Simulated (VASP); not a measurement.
# Li4HC in VASP: single point with r2SCAN

Aim: the single point of Li4HC with r2SCAN.

Everything below comes from runs of VASP 6.6.1. Logs are shortened: lines on timing, memory, paths and dates and some standing lists are left out, and cuts for length are marked.

## Step 1: The cell of the first run

The cell holds a slab with vacuum, 6 atoms: a = 3.093 Å, b = 3.093 Å, c = 27.696 Å, α = 90.00°, β = 90.00°, γ = 120.00°.

## Step 2: Single point, r2SCAN

Contents of POSCAR:

```
Li4HC
1.0
    3.0926129057      0.0000000000      0.0000000000
   -1.5463064529      2.6782813404      0.0000000000
    0.0000000000      0.0000000000     27.6962151022
Li C H
4 1 1
Direct
    0.6666666666      0.3333333333      0.3069011405
    0.3333333333      0.6666666667      0.3983241631
    0.6670978450      0.3341956900      0.4892742917
    0.3342731582      0.6685463165      0.5985556497
   -0.3328160868     -0.6656321735      0.6409525770
   -0.3329751800     -0.6659503600      0.6805802079
```

Contents of INCAR.step1:

```
PREC     = Accurate       # precision mode
ENCUT    = 520            # plane-wave cutoff, eV
ISMEAR   = 0              # smearing method
SIGMA    = 0.1            # smearing width, eV
LREAL    = F              # projectors in reciprocal space
LASPH    = T              # aspherical terms in the spheres
NELM     = 100            # most SCF steps
LDIPOL   = T            
IDIPOL   = 3            
DIPOL    = 0.5 0.5 0.519
NBANDS   = 18             # bands
GGA      = PE             # functional
ALGO     = Normal         # electronic algorithm
EDIFF    = 1E-4           # SCF threshold, eV
LWAVE    = T              # write WAVECAR
LCHARG   = F              # write CHGCAR
```

Contents of INCAR.step2:

```
PREC     = Accurate       # precision mode
ENCUT    = 520            # plane-wave cutoff, eV
EDIFF    = 1E-6           # SCF threshold, eV
ISMEAR   = 0              # smearing method
SIGMA    = 0.1            # smearing width, eV
LREAL    = F              # projectors in reciprocal space
LASPH    = T              # aspherical terms in the spheres
NELM     = 100            # most SCF steps
ALGO     = Normal         # electronic algorithm
ISIF     = 2              # what is computed and relaxed
LWAVE    = F              # write WAVECAR
LCHARG   = T              # write CHGCAR
LDIPOL   = T            
IDIPOL   = 3            
DIPOL    = 0.5 0.5 0.519
METAGGA  = R2SCAN         # meta-GGA
LMIXTAU  = T            
LELF     = T              # ELF
LVHAR    = T            
LVACPOTAV= T            
NBANDS   = 18             # bands
ISTART   = 1
```

Contents of KPOINTS:

```
regular mesh
0
Gamma
  9 9 1
```

Potentials or basis: VASP PAW PBE potentials, release 64 (Li_sv, C, H).

Command:

```console
$ cat potpaw_PBE.64/Li_sv/POTCAR potpaw_PBE.64/C/POTCAR potpaw_PBE.64/H/POTCAR > POTCAR
$ cp INCAR.step1 INCAR
$ mpirun -np 1 vasp_std > vasp.out
$ cp INCAR.step2 INCAR
$ mpirun -np 1 vasp_std > vasp.out
```

OUTCAR:

```text
PREC = Accurate
   ENCUT = 520
   EDIFF = 1E-6
   ISMEAR = 0
   LREAL = F
   LASPH = T
   NELM = 100
   ISIF = 2
   METAGGA = R2SCAN
   ISTART = 1

 ion  position               nearest neighbor table
   1  0.667  0.333  0.307-
   2  0.333  0.667  0.398-
   3  0.667  0.334  0.489-
   4  0.334  0.669  0.599-   5 2.14   5 2.14   5 2.14
   5  0.667  0.334  0.641-   6 1.10   4 2.14   4 2.14   4 2.14
   6  0.667  0.334  0.681-   5 1.10

  LATTYP: Found a hexagonal cell.
 ALAT       =     3.0926129057
 C/A-ratio  =     8.9556035452

  Lattice vectors:

 A1 = (   3.0926129057,   0.0000000000,   0.0000000000)
 A2 = (  -1.5463064529,   2.6782813404,   0.0000000000)
 A3 = (   0.0000000000,   0.0000000000,  27.6962151022)

Analysis of symmetry for initial positions (statically):
=====================================================================
 Subroutine PRICEL returns:
 Original cell was already a primitive cell.

 Routine SETGRP: Setting up the symmetry group for a
 hexagonal supercell.

 Subroutine GETGRP returns: Found  2 space group operations
 (whereof  2 operations were pure point group operations)
 out of a pool of 24 trial point group operations.

The static configuration has the point symmetry C_1h.

Analysis of symmetry for dynamics (positions and initial velocities):
=====================================================================
 Subroutine PRICEL returns:
 Original cell was already a primitive cell.

 Routine SETGRP: Setting up the symmetry group for a
 hexagonal supercell.

 Subroutine GETGRP returns: Found  2 space group operations
 (whereof  2 operations were pure point group operations)
 out of a pool of 24 trial point group operations.

The dynamic configuration has the point symmetry C_1h.

 Subroutine INISYM returns: Found  2 space group operations
 (whereof  2 operations are pure point group operations),
 and found     1 'primitive' translations

----------------------------------------------------------------------------------------

                                     Primitive cell

  volume of cell :     229.4046

  direct lattice vectors                    reciprocal lattice vectors
     3.092612906  0.000000000  0.000000000     0.323351170  0.186686885  0.000000000
    -1.546306453  2.678281340  0.000000000     0.000000000  0.373373770  0.000000000
     0.000000000  0.000000000 27.696215102     0.000000000  0.000000000  0.036106017

  length of vectors
     3.092612906  3.092612906 27.696215102     0.373373770  0.373373770  0.036106017

  position of ions in fractional coordinates (direct lattice)
     0.666666667  0.333333333  0.306901141
     0.333333333  0.666666667  0.398324163
     0.667097845  0.334195690  0.489274292
     0.334273158  0.668546316  0.598555650
     0.667183913  0.334367826  0.640952577
     0.667024820  0.334049640  0.680580208

  ion indices of the primitive-cell ions
   primitive index   ion index
                 1           1
                 2           2
                 3           3
                 4           4
                 5           5
                 6           6

----------------------------------------------------------------------------------------

 KPOINTS: regular mesh

Automatic generation of k-mesh.
 Grid dimensions read from file:
 generate k-points for:    9    9    1

 Generating k-lattice:

  Cartesian coordinates                     Fractional coordinates (reciprocal lattice)
     0.035927908  0.020742987  0.000000000     0.111111111 -0.000000000  0.000000000
     0.000000000  0.041485974  0.000000000     0.000000000  0.111111111  0.000000000
     0.000000000  0.000000000  0.036106017     0.000000000  0.000000000  1.000000000

  Length of vectors
     0.041485974  0.041485974  0.036106017

  Shift w.r.t. Gamma in fractional coordinates (k-lattice)
     0.000000000  0.000000000  0.000000000

 Subroutine IBZKPT returns following result:
 ===========================================

 Found     25 irreducible k-points:

 Following reciprocal coordinates:
            Coordinates               Weight
  0.000000  0.000000  0.000000      1.000000
  0.111111  0.000000  0.000000      4.000000
  0.000000  0.111111  0.000000      2.000000
  0.222222  0.000000  0.000000      4.000000
  0.000000  0.222222  0.000000      2.000000
  0.333333  0.000000  0.000000      4.000000
[... 16 lines left out ...]
 -0.222222 -0.444444  0.000000      4.000000
  0.444444  0.333333  0.000000      4.000000
   k-points           NKPTS =     25   k-points in BZ     NKDIM =     25   number of bands    NBANDS=     18
   number of dos      NEDOS =    301   number of ions     NIONS =      6
   total plane-waves  NPLWV = 120960
   dimension x,y,z NGX =    24 NGY =   24 NGZ =  210
   dimension x,y,z NGXF=    48 NGYF=   48 NGZF=  420
   ions per type =               4   1   1
   NGX,Y,Z   is equivalent  to a cutoff of  12.90, 12.90, 12.61 a.u.
   NGXF,Y,Z  is equivalent  to a cutoff of  25.80, 25.80, 25.21 a.u.
 SYSTEM =  unknown system
   PREC   = accura    normal or accurate (medium, high low for compatibility)
   ISTART =      1    job   : 0-new  1-cont  2-samecut
   ICHARG =      0    charge: 1-file 2-atom 10-const
   ISPIN  =      1    spin polarized calculation?
   LNONCOLLINEAR =      F non collinear calculations
   LSORBIT =      F    spin-orbit coupling
   LASPH  =      T    aspherical Exc in radial PAW
   ENCUT  =  520.0 eV  38.22 Ry    6.18 a.u.   5.75  5.75 51.50*2*pi/ulx,y,z
   NELM   =    100;   NELMIN=  2; NELMDL=  0     # of ELM steps
   EDIFF  = 0.1E-05   stopping-criterion for ELM
   LREAL  =      F    real-space projection
[... 7 lines left out ...]
   TEBEG  =    0.0;   TEEND  =   0.0 temperature during run
   PSTRESS=    0.0 pullay stress
   NELECT =      17.0000    total number of electrons
   NUPDOWN=      -1.0000    fix difference up-down
   EMIN   =  10.00;   EMAX   =-10.00  energy-range for DOS
   EFERMI =   0.00;   METHOD = LEGACY
   ISMEAR =     0;   SIGMA  =   0.10  broadening in eV -4-tet -1-fermi 0-gaus
   EFERMI_NEDOS =   21; number of points for ismear=-14 and -15
   IALGO  =     38    algorithm
   IMIX   =      4    mixing-type and parameters
     AMIX     =   0.40;   BMIX     =  1.00
     AMIX_MAG =   1.60;   BMIX_MAG =  1.00
  volume/ion in A,a.u.               =      38.23       258.02
  Fermi-wavevector in a.u.,A,eV,Ry     =   0.687634  1.299439  6.433378  0.472840
  Thomas-Fermi vector in A             =   1.768204
   LORBIT       =      0    0 simple, 1 ext, 2 COOP (PROOUT), +10 PAW based schemes
   METAGGA = R2SCAN    functional components
   LHFCALC =     F    Hartree Fock is set to
   AEXX    =    0.0000 exact exchange contribution
   IVDW    =     0    specifies the selected vdW correction
   LEPSILON=     F    determine dielectric tensor
   LRPA    =     F    only Hartree local field effects (RPA)
 non-spin polarized calculation
 Gauss-broadening in eV      SIGMA  =   0.10
  energy-cutoff  :      520.00
  volume of cell :      229.40
 maximum number of plane-waves:      6204
   NGX = 11   NGY = 11   NGZ =103

 number of electron      16.9999986 magnetization

 dipolmoment           0.000000      0.000000      0.062438 electrons x Angstroem

 Free energy of the ion-electron system (eV)
  ---------------------------------------------------
  ext. energy  EPLUGINS =         0.00000000
  ---------------------------------------------------
  free energy    TOTEN  =       -19.39616051 eV

  energy without entropy =      -19.38154432  energy(sigma->0) =      -19.38885241

 E-fermi :  -2.0306     XC(G=0):  -3.7560

 val. band max:       -2.0984334463   @ k =  -0.2222  -0.4444   0.0000
 cond. band min:      -2.0096051587   @ k =   0.3333   0.1111   0.0000
 fundamental gap:      0.0888282876
 Fermi energy:        -2.0306105970

 k-point     1 :       0.0000    0.0000    0.0000
  band No.  band energies     occupation
      1     -50.6758      2.00000
      2     -50.4051      2.00000
      3     -50.3619      2.00000
      4     -48.6769      2.00000
      5     -13.9214      2.00000
      6      -6.4938      2.00000
[... 10 lines left out ...]
     17       3.4087      0.00000
     18       4.6191      0.00000

 k-point     2 :       0.1111    0.0000    0.0000
  band No.  band energies     occupation
      1     -50.6745      2.00000
      2     -50.4038      2.00000
      3     -50.3607      2.00000
      4     -48.6754      2.00000
      5     -13.7966      2.00000
      6      -6.3976      2.00000
[... 10 lines left out ...]
     17       3.6473      0.00000
     18       4.8323      0.00000

 k-point     3 :       0.0000    0.1111    0.0000
  band No.  band energies     occupation
      1     -50.6745      2.00000
      2     -50.4038      2.00000
      3     -50.3607      2.00000
      4     -48.6754      2.00000
      5     -13.7966      2.00000
      6      -6.3977      2.00000
[... 10 lines left out ...]
     17       3.6472      0.00000
     18       4.8323      0.00000

 k-point     4 :       0.2222    0.0000    0.0000
  band No.  band energies     occupation
      1     -50.6713      2.00000
      2     -50.4005      2.00000
      3     -50.3575      2.00000
      4     -48.6718      2.00000
      5     -13.4543      2.00000
      6      -6.1385      2.00000
[... 375 lines left out ...]
      4     -48.6636      2.00000
      5     -12.5232      2.00000
      6      -5.3342      2.00000
[... 10 lines left out ...]
     17       4.7871      0.00000
     18       4.9709      0.00000

 k-point    23 :      -0.2222   -0.4444    0.0000
  band No.  band energies     occupation
      1     -50.6642      2.00000
      2     -50.3931      2.00000
      3     -50.3506      2.00000
      4     -48.6636      2.00000
      5     -12.5233      2.00000
      6      -5.3347      2.00000
[... 10 lines left out ...]
     17       4.7907      0.00000
     18       4.9698      0.00000

 k-point    24 :       0.4444    0.3333    0.0000
  band No.  band energies     occupation
      1     -50.6642      2.00000
      2     -50.3931      2.00000
      3     -50.3506      2.00000
      4     -48.6636      2.00000
      5     -12.5231      2.00000
      6      -5.3336      2.00000
[... 10 lines left out ...]
     17       4.7884      0.00000
     18       4.9708      0.00000

 [... further k-points ...]

------------------------ aborting loop because EDIFF is reached ----------------------------------------

  FORCE on cell =-STRESS in cart. coord.  units (eV):
  Direction    XX          YY          ZZ          XY          YZ          ZX
  --------------------------------------------------------------------------------------
  -------------------------------------------------------------------------------------
  Total       -2.1376576     -2.1283231     -0.1636788      0.0000000     -0.0087664      0.0000000
  in kB      -14.9295440    -14.8643509     -1.1431439      0.0000000     -0.0612254      0.0000000
  external PRESSURE =     -10.3123463 kB  Pullay stress =       0.0000000 kB

 VOLUME and BASIS-vectors are now :
 -----------------------------------------------------------------------------
  energy-cutoff  :      520.00
  volume of cell :      229.40
      direct lattice vectors                 reciprocal lattice vectors
     3.092612906  0.000000000  0.000000000     0.323351170  0.186686885  0.000000000
    -1.546306453  2.678281340  0.000000000     0.000000000  0.373373770  0.000000000
     0.000000000  0.000000000 27.696215102     0.000000000  0.000000000  0.036106017

 POSITION                                       TOTAL-FORCE (eV/Angst)
 -----------------------------------------------------------------------------------
      1.54631      0.89276      8.50000         0.000000     -0.003795      0.156503
     -0.00000      1.78552     11.03207         0.000000     -0.003542     -0.167004
      1.54631      0.89507     13.55105        -0.000000      0.038116     -0.022530
     -0.00000      1.79056     16.57773         0.000000     -0.029041      0.003832
      1.54631      0.89553     17.75196        -0.000000      0.000129     -0.040199
      1.54631      0.89468     18.84950         0.000000     -0.001866      0.069399
 -----------------------------------------------------------------------------------
    total drift:                               -0.000000      0.022699     -0.012073

  FREE ENERGIE OF THE ION-ELECTRON SYSTEM (eV)
  ---------------------------------------------------
  free  energy   TOTEN  =       -19.3961605071 eV

  energy  without entropy=      -19.3815443157  energy(sigma->0) =      -19.38885241

 vacuum level on the upper side and lower side of the slab         2.607         1.242
```

It took 8.1 min on 1 thread of Intel Xeon 6975P-C (Granite Rapids), shared host; peak memory 0.41 GiB.

Results:

```
Free energy            : -19.3962 eV
Largest force          : 0.167 eV/Å
Band gap on the k mesh : zero (an odd number of electrons rules out a gap without spin polarisation)
```

Forces in eV/Å, atoms in the order of the input:
```
Li   0.000 -0.004  0.157
Li   0.000 -0.004 -0.167
Li   0.000  0.038 -0.023
Li   0.000 -0.029  0.004
C    0.000  0.000 -0.040
H    0.000 -0.002  0.069
```

Levels at points of the mesh, in eV from the Fermi level:
```csv
k point,band 7,band 8,band 9,band 10,band 11,band 12
"(0.00, 0.00, 0.00)",-3.63,-2.63,-1.19,-0.12,2.54,2.54
```

Caveat: the cutoff is under 1.25 times the usual one of these potentials, so pressure, stress and relaxed cells hold a basis-set (Pulay) error; the PAW data sets were made with another functional, which shifts forces and pressure a little.
